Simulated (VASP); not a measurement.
# Rb3Na (Pm-3m) in VASP: notebook

Rb3Na is run at these levels: PBEsol; tasks: single point, relaxation of cell and atoms.

Program: VASP 6.6.1. These are calculated values, not measurements. Logs are shortened: lines on timing, memory, paths and dates and some standing lists are left out, and cuts for length are marked.

## Step 1: The cell of the first run

It takes space group Pm-3m (No. 221, cubic). Conventional cell: a = 6.591 Å, b = 6.591 Å, c = 6.591 Å, α = 90.00°, β = 90.00°, γ = 90.00°.

## Step 2: Single point, PBEsol

INCAR reads:

```
SYSTEM = Rb3Na
ALGO     = Normal         ! electronic algorithm
EDIFF    = 1E-6           ! SCF threshold, eV
ENCUT    = 500            ! plane-wave cutoff, eV
GGA      = PS             ! functional
GGA_COMPAT= .FALSE.      
ISIF     = 2              ! what is computed and relaxed
ISMEAR   = 1              ! smearing method
LASPH    = .TRUE.         ! aspherical terms in the spheres
LCHARG   = .FALSE.        ! write CHGCAR
LREAL    = .FALSE.        ! projectors in reciprocal space
LWAVE    = .FALSE.        ! write WAVECAR
NBANDS   = 25             ! bands
NELM     = 120            ! most SCF steps
PREC     = Accurate       ! precision mode
SIGMA    = 0.05           ! smearing width, eV
```

KPOINTS reads:

```
k-points
0
G
  6 6 6
  0 0 0
```

POSCAR reads:

```
Rb3Na
1.0
    6.5911484362      0.0000000000      0.0000000000
    0.0000000000      6.5911484362      0.0000000000
    0.0000000000      0.0000000000      6.5911484362
Rb Na
3 1
Direct
    0.0000000000      0.5000000000      0.5000000000
    0.5000000000      0.0000000000      0.5000000000
    0.5000000000      0.5000000000      0.0000000000
    0.0000000000      0.0000000000      0.0000000000
```

Potentials or basis: VASP PAW PBE potentials, release 64 (Rb_sv, Na_pv).

The run is started by

```
cat potpaw_PBE.64/Rb_sv/POTCAR potpaw_PBE.64/Na_pv/POTCAR > POTCAR
mpirun -np 1 vasp_std > vasp.out
```

OUTCAR:

```text
SYSTEM = Rb3Na
   EDIFF = 1E-6
   ENCUT = 500
   GGA = PS
   ISIF = 2
   ISMEAR = 1
   LASPH = .TRUE.
   LREAL = .FALSE.
   NELM = 120
   PREC = Accurate

 ion  position               nearest neighbor table
   1  0.000  0.500  0.500-   2 4.66   3 4.66   3 4.66   2 4.66   2 4.66   3 4.66   3 4.66   2 4.66

   2  0.500  0.000  0.500-   1 4.66   3 4.66   3 4.66   1 4.66   3 4.66   3 4.66   1 4.66   1 4.66

   3  0.500  0.500  0.000-   1 4.66   2 4.66   1 4.66   2 4.66   2 4.66   2 4.66   1 4.66   1 4.66

   4  0.000  0.000  0.000-

  LATTYP: Found a simple cubic cell.
 ALAT       =     6.5911484362

  Lattice vectors:

 A1 = (   6.5911484362,   0.0000000000,   0.0000000000)
 A2 = (   0.0000000000,   6.5911484362,   0.0000000000)
 A3 = (   0.0000000000,   0.0000000000,   6.5911484362)

Analysis of symmetry for initial positions (statically):
=====================================================================
 Subroutine PRICEL returns:
 Original cell was already a primitive cell.

 Routine SETGRP: Setting up the symmetry group for a
 simple cubic supercell.

 Subroutine GETGRP returns: Found 48 space group operations
 (whereof 48 operations were pure point group operations)
 out of a pool of 48 trial point group operations.

The static configuration has the point symmetry O_h .

Analysis of symmetry for dynamics (positions and initial velocities):
=====================================================================
 Subroutine PRICEL returns:
 Original cell was already a primitive cell.

 Routine SETGRP: Setting up the symmetry group for a
 simple cubic supercell.

 Subroutine GETGRP returns: Found 48 space group operations
 (whereof 48 operations were pure point group operations)
 out of a pool of 48 trial point group operations.

The dynamic configuration has the point symmetry O_h .

 Subroutine INISYM returns: Found 48 space group operations
 (whereof 48 operations are pure point group operations),
 and found     1 'primitive' translations

----------------------------------------------------------------------------------------

                                     Primitive cell

  volume of cell :     286.3408

[... 81 lines left out ...]
   ISPIN  =      1    spin polarized calculation?
   LNONCOLLINEAR =      F non collinear calculations
   LSORBIT =      F    spin-orbit coupling
   LASPH  =      T    aspherical Exc in radial PAW
   ENCUT  =  500.0 eV  36.75 Ry    6.06 a.u.  12.02 12.02 12.02*2*pi/ulx,y,z
   NELM   =    120;   NELMIN=  2; NELMDL= -5     # of ELM steps
   EDIFF  = 0.1E-05   stopping-criterion for ELM
   LREAL  =      F    real-space projection
   EDIFFG = 0.1E-04   stopping-criterion for IOM
   NSW    =      0    number of steps for IOM
   IBRION =     -1    ionic relax: 0-MD 1-quasi-New 2-CG
   NFREE  =      0    steps in history (QN), initial steepest desc. (CG)
   ISIF   =      2    stress and relaxation
   ISYM   =      2    0-nonsym 1-usesym 2-fastsym
   POTIM  = 0.5000    time-step for ionic-motion
   TEBEG  =    0.0;   TEEND  =   0.0 temperature during run
   PSTRESS=    0.0 pullay stress
   NELECT =      34.0000    total number of electrons
   NUPDOWN=      -1.0000    fix difference up-down
   EMIN   =  10.00;   EMAX   =-10.00  energy-range for DOS
   EFERMI =   0.00;   METHOD = LEGACY
   ISMEAR =     1;   SIGMA  =   0.05  broadening in eV -4-tet -1-fermi 0-gaus
   EFERMI_NEDOS =   21; number of points for ismear=-14 and -15
   IALGO  =     38    algorithm
   IMIX   =      4    mixing-type and parameters
     AMIX     =   0.40;   BMIX     =  1.00
     AMIX_MAG =   1.60;   BMIX_MAG =  1.00
  volume/ion in A,a.u.               =      71.59       483.08
  Fermi-wavevector in a.u.,A,eV,Ry     =   0.804649  1.520567  8.809238  0.647461
  Thomas-Fermi vector in A             =   1.912746
   LORBIT       =      0    0 simple, 1 ext, 2 COOP (PROOUT), +10 PAW based schemes
   GGA     = PS    functional components
   LHFCALC =     F    Hartree Fock is set to
   AEXX    =    0.0000 exact exchange contribution
   IVDW    =     0    specifies the selected vdW correction
   LEPSILON=     F    determine dielectric tensor
   LRPA    =     F    only Hartree local field effects (RPA)
 non-spin polarized calculation
 Methfessel and Paxton  Order N= 1 SIGMA  =   0.05
  energy-cutoff  :      500.00
  volume of cell :      286.34
 maximum number of plane-waves:      7294
   NGX = 25   NGY = 25   NGZ = 25

 number of electron      34.0000009 magnetization

 Free energy of the ion-electron system (eV)
  ---------------------------------------------------
  ext. energy  EPLUGINS =         0.00000000
  ---------------------------------------------------
  free energy    TOTEN  =        -4.36325599 eV

  energy without entropy =       -4.36232579  energy(sigma->0) =       -4.36294592

 E-fermi :   0.1239     XC(G=0):  -5.8682

 val. band max:        0.1085954406   @ k =   0.5000   0.5000   0.1667
 cond. band min:       0.1405101482   @ k =   0.3333   0.3333   0.1667
 fundamental gap:      0.0319147077
 Fermi energy:         0.1238718043

 k-point     1 :       0.0000    0.0000    0.0000
  band No.  band energies     occupation
      1     -28.6323      2.00000
      2     -28.6205      2.00000
      3     -28.6205      2.00000
      4     -24.9113      2.00000
      5     -24.9113      2.00000
      6     -24.9113      2.00000
[... 549 lines left out ...]
     24       3.8462      0.00000
     25       3.8464      0.00000

------------------------ aborting loop because EDIFF is reached ----------------------------------------

  FORCE on cell =-STRESS in cart. coord.  units (eV):
  Direction    XX          YY          ZZ          XY          YZ          ZX
  --------------------------------------------------------------------------------------
  -------------------------------------------------------------------------------------
  Total        0.0327769      0.0327769      0.0327769     -0.0000000     -0.0000000     -0.0000000
  in kB        0.1833980      0.1833980      0.1833980     -0.0000000     -0.0000000     -0.0000000
  external PRESSURE =       0.1833980 kB  Pullay stress =       0.0000000 kB

 VOLUME and BASIS-vectors are now :
 -----------------------------------------------------------------------------
  energy-cutoff  :      500.00
  volume of cell :      286.34
      direct lattice vectors                 reciprocal lattice vectors
     6.591148436  0.000000000  0.000000000     0.151718628  0.000000000  0.000000000
     0.000000000  6.591148436  0.000000000     0.000000000  0.151718628  0.000000000
     0.000000000  0.000000000  6.591148436     0.000000000  0.000000000  0.151718628

 POSITION                                       TOTAL-FORCE (eV/Angst)
 -----------------------------------------------------------------------------------
      0.00000      3.29557      3.29557         0.000000      0.000000      0.000000
      3.29557      0.00000      3.29557         0.000000      0.000000      0.000000
      3.29557      3.29557      0.00000         0.000000      0.000000      0.000000
      0.00000      0.00000      0.00000         0.000000      0.000000      0.000000
 -----------------------------------------------------------------------------------
    total drift:                                0.000000     -0.000000     -0.000000

  FREE ENERGIE OF THE ION-ELECTRON SYSTEM (eV)
  ---------------------------------------------------
  free  energy   TOTEN  =        -4.3632559855 eV

  energy  without entropy=       -4.3623257924  energy(sigma->0) =       -4.36294592
```

stdout:

```text
POSCAR found type information on POSCAR RbNa
 POSCAR found :  2 types and       4 ions
 scaLAPACK will be used
 -----------------------------------------------------------------------------
|                                                                             |
|                                                                             |
|     You enforced a specific xc type in the INCAR file but a different       |
|     I HOPE YOU KNOW WHAT YOU ARE DOING!                                     |
|                                                                             |
 -----------------------------------------------------------------------------

 LDA part: xc-table for (Slater+PW92), standard interpolation
 POSCAR, INCAR and KPOINTS ok, starting setup
 FFT: planning ... GRIDC
 FFT: planning ... GRID_SOFT
 FFT: planning ... GRID
 WAVECAR not read
 entering main loop
```

Run time: 1.8 min. Hardware: 1 thread of Intel Xeon Platinum 8488C (Sapphire Rapids), shared host; peak memory 0.35 GiB.

Results:

| Item | Value |
| --- | --- |
| Free energy | -4.3633 eV |
| Pressure | 0.0 GPa |
| Band gap on the k mesh | zero (bands 17 and 18 overlap by 0.72 eV) |

Caveat: the PAW data sets were made with another functional, which shifts forces and pressure a little.

## Step 3: Relaxation of cell and atoms, PBEsol

This run uses another cell than the first one, of 77.25 Å³/atom.

INCAR reads:

```
SYSTEM = Rb3Na
ALGO = Normal
EDIFF = 1E-7
EDIFFG = -0.01
ENCUT = 500
GGA = PS
GGA_COMPAT = .FALSE.
IBRION = 2
ISIF = 3
ISMEAR = 1
LASPH = .TRUE.
LCHARG = .FALSE.
LREAL = .FALSE.
LWAVE = .FALSE.
NELM = 120
NELMIN = 4
NSW = 80
PREC = Accurate
SIGMA = 0.05
```

KPOINTS is that of step 2.

POSCAR reads:

```
Rb3Na
1.0
    6.7606000000      0.0000000000      0.0000000000
    0.0000000000      6.7606000000      0.0000000000
    0.0000000000      0.0000000000      6.7606000000
Rb Na
3 1
Direct
    0.0000000000      0.5000000000      0.5000000000
    0.5000000000      0.0000000000      0.5000000000
    0.5000000000      0.5000000000      0.0000000000
    0.0000000000      0.0000000000      0.0000000000
```

Potentials or basis: VASP PAW PBE potentials, release 64 (Rb_sv, Na_pv).

The run is started by

```
cat potpaw_PBE.64/Rb_sv/POTCAR potpaw_PBE.64/Na_pv/POTCAR > POTCAR
mpirun -np 1 vasp_std > vasp.out
```

It took 4.5 min on 1 thread of Intel Xeon Platinum 8488C (Sapphire Rapids), shared host; peak memory 0.39 GiB.

The run converged. Its results:

```
Free energy                           : -4.3639 eV
Relaxed volume                        : 71.89 Å³/atom
Relaxed cell                          : a = 6.600 Å, b = 6.600 Å, c = 6.600 Å, α = 90.00°, β = 90.00°, γ = 90.00°
Space group after relaxing (to 0.1 Å) : Pm-3m (No. 221)
Energy gained by relaxing             : 3.8 meV/atom
Ionic steps                           : 4
Pressure after relaxing               : 0.0 GPa
Band gap on the k mesh                : zero (bands 17 and 18 overlap by 0.72 eV)
```

Step by step:
| step | energy change (eV) | largest force (eV/Å) | pressure (GPa) | volume (Å³) |
| --- | --- | --- | --- | --- |
| 1 | 0.0000 | 0.0000 | -0.22 | 309.00 |
| 2 | -0.0058 | 0.0000 | -0.17 | 304.31 |
| 3 | -0.0142 | 0.0000 | -0.06 | 292.88 |
| 4 | -0.0150 | 0.0000 | 0.01 | 287.56 |

Final structure:
```
Rb Na
1.0
     6.60047    0.00000    0.00000
     0.00000    6.60047    0.00000
     0.00000    0.00000    6.60047
Rb Na
3 1
Direct
  0.00000 0.50000 0.50000
  0.50000 0.00000 0.50000
  0.50000 0.50000 0.00000
  0.00000 0.00000 0.00000
```

Levels at points of the mesh, in eV from the Fermi level:
| k point | band 13 | band 14 | band 15 | band 16 | band 17 | band 18 | band 19 | band 20 | band 21 |
| --- | --- | --- | --- | --- | --- | --- | --- | --- | --- |
| (0.00, 0.00, 0.00) | -12.79 | -12.79 | -12.79 | -2.24 | 0.29 | 1.07 | 1.07 | 1.58 | 1.58 |
| (0.50, 0.00, 0.00) | -12.83 | -12.80 | -12.80 | -1.26 | -1.18 | 1.06 | 1.49 | 1.49 | 1.80 |
| (0.50, 0.50, 0.00) | -12.84 | -12.81 | -12.78 | -0.57 | -0.29 | -0.29 | -0.10 | 1.63 | 2.12 |
| (0.50, 0.50, 0.50) | -12.78 | -12.78 | -12.78 | -0.36 | 0.42 | 0.42 | 0.42 | 0.71 | 0.71 |

Caveat: the PAW data sets were made with another functional, which shifts forces and pressure a little.
